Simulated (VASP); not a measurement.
# LuAl3 (Pm-3m) in VASP: notebook, part 2 of 2

VASP 6.6.1. Earlier steps stand in the parts before.

### 3 Single point, r2SCAN

POSCAR

```
LuAl3
1.0
    4.1685400000      0.0000000000      0.0000000000
    0.0000000000      4.1685400000      0.0000000000
    0.0000000000      0.0000000000      4.1685400000
Lu Al
1 3
Direct
    0.0000000000      0.0000000000      0.0000000000
    0.0000000000      0.5000000000      0.5000000000
    0.5000000000      0.5000000000      0.0000000000
    0.5000000000      0.0000000000      0.5000000000
```

INCAR.step1

```
PREC     = Accurate       # precision mode
ENCUT    = 520            # plane-wave cutoff, eV
ISMEAR   = -1             # smearing method
SIGMA    = 0.1            # smearing width, eV
LREAL    = F              # projectors in reciprocal space
LASPH    = T              # aspherical terms in the spheres
NELM     = 80             # most SCF steps
NBANDS   = 25             # bands
GGA      = PE             # functional
ALGO     = Normal         # electronic algorithm
EDIFF    = 1E-4           # SCF threshold, eV
LWAVE    = T              # write WAVECAR
LCHARG   = F              # write CHGCAR
```

INCAR.step2

```
PREC     = Accurate       # precision mode
ENCUT    = 520            # plane-wave cutoff, eV
EDIFF    = 1E-6           # SCF threshold, eV
ISMEAR   = -1             # smearing method
SIGMA    = 0.1            # smearing width, eV
LREAL    = F              # projectors in reciprocal space
LASPH    = T              # aspherical terms in the spheres
NELM     = 80             # most SCF steps
ALGO     = Normal         # electronic algorithm
ISIF     = 2              # what is computed and relaxed
LWAVE    = F              # write WAVECAR
LCHARG   = T              # write CHGCAR
METAGGA  = R2SCAN         # meta-GGA
LMIXTAU  = T            
LELF     = T              # ELF
LVHAR    = T            
NBANDS   = 25             # bands
ISTART   = 1
```

KPOINTS

```
Automatic mesh
0
Gamma
  7 7 7
```

Potentials or basis: VASP PAW PBE potentials, release 64 (Lu, Al).

Command:

```console
> cat potpaw_PBE.64/Lu/POTCAR potpaw_PBE.64/Al/POTCAR > POTCAR
> cp INCAR.step1 INCAR
> mpirun -np 1 vasp_std > vasp.out
> cp INCAR.step2 INCAR
> mpirun -np 1 vasp_std > vasp.out
```

OUTCAR:

```text
PREC = Accurate
   ENCUT = 520
   EDIFF = 1E-6
   ISMEAR = -1
   LREAL = F
   LASPH = T
   NELM = 80
   ISIF = 2
   METAGGA = R2SCAN
   ISTART = 1

 ion  position               nearest neighbor table
   1  0.000  0.000  0.000-   2 2.95   3 2.95   4 2.95   2 2.95   4 2.95   2 2.95   3 2.95   2 2.95
                             3 2.95   4 2.95   4 2.95   3 2.95
   2  0.000  0.500  0.500-   1 2.95   3 2.95   4 2.95   1 2.95   3 2.95   1 2.95   4 2.95   1 2.95
                             3 2.95   4 2.95   3 2.95   4 2.95
[... 759 lines left out ...]
  --------------------------------------------------------------------------------------
  -------------------------------------------------------------------------------------
  Total       -0.1692394     -0.1692394     -0.1692394      0.0000000     -0.0000000      0.0000000
  in kB       -3.7433476     -3.7433476     -3.7433476      0.0000000     -0.0000000      0.0000000
  external PRESSURE =      -3.7433476 kB  Pullay stress =       0.0000000 kB

 VOLUME and BASIS-vectors are now :
 -----------------------------------------------------------------------------
  energy-cutoff  :      520.00
  volume of cell :       72.44
      direct lattice vectors                 reciprocal lattice vectors
     4.168540000  0.000000000  0.000000000     0.239892144  0.000000000  0.000000000
     0.000000000  4.168540000  0.000000000     0.000000000  0.239892144  0.000000000
     0.000000000  0.000000000  4.168540000     0.000000000  0.000000000  0.239892144

 POSITION                                       TOTAL-FORCE (eV/Angst)
 -----------------------------------------------------------------------------------
      0.00000      0.00000      0.00000         0.000000      0.000000      0.000000
      0.00000      2.08427      2.08427         0.000000      0.000000      0.000000
      2.08427      2.08427      0.00000         0.000000      0.000000      0.000000
      2.08427      0.00000      2.08427         0.000000      0.000000      0.000000
 -----------------------------------------------------------------------------------
    total drift:                                0.000000      0.000000      0.000000

  FREE ENERGIE OF THE ION-ELECTRON SYSTEM (eV)
  ---------------------------------------------------
  free  energy   TOTEN  =       -60.0811157972 eV

  energy  without entropy=      -60.0395465495  energy(sigma->0) =      -60.06033117
```

OSZICAR.step1:

```text
N       E                     dE             d eps       ncg     rms          rms(c)
DAV:   1     0.147637806097E+03    0.14764E+03   -0.13182E+04  1345   0.375E+03
DAV:   2    -0.463868419659E+01   -0.15228E+03   -0.14531E+03  1136   0.458E+02
DAV:   3    -0.171661008842E+02   -0.12527E+02   -0.12217E+02  1269   0.818E+01
DAV:   4    -0.176334177952E+02   -0.46732E+00   -0.46508E+00  1381   0.141E+01
DAV:   5    -0.176512709351E+02   -0.17853E-01   -0.17843E-01  1429   0.270E+00    0.563E+00
DAV:   6    -0.174590068556E+02    0.19226E+00   -0.43290E-01  1419   0.192E+01    0.287E+00
DAV:   7    -0.174008806889E+02    0.58126E-01   -0.11607E-01  1443   0.345E+00    0.662E-01
DAV:   8    -0.173956065118E+02    0.52742E-02   -0.10240E-02  1723   0.103E+00    0.184E-01
DAV:   9    -0.173949950575E+02    0.61145E-03   -0.18046E-03  1561   0.346E-01    0.732E-02
DAV:  10    -0.173949860412E+02    0.90163E-05   -0.40125E-04  1435   0.337E-01
   1 F= -.17394986E+02 E0= -.17370916E+02  d E =-.481393E-01
```

It took 2.1 min on 1 thread of Intel Xeon Platinum 8375C at 2.90GHz (Ice Lake), shared host; peak memory 0.2 GiB.

What came out:

```
Free energy            : -60.0811 eV
Pressure               : -0.4 GPa
Band gap on the k mesh : none (metal or under the smearing width)
```

Levels at points of the mesh, in eV from the Fermi level:
```csv
k point,band 14,band 15,band 16,band 17,band 18,band 19,band 20,band 21
"(0.00, 0.00, 0.00)",-2.93,-1.71,-1.71,-1.71,1.31,2.05,2.05,2.05
```

Caveat: the PAW data sets were made with another functional, which shifts forces and pressure a little. The run has no spin-orbit coupling, so splittings on Lu are missing.
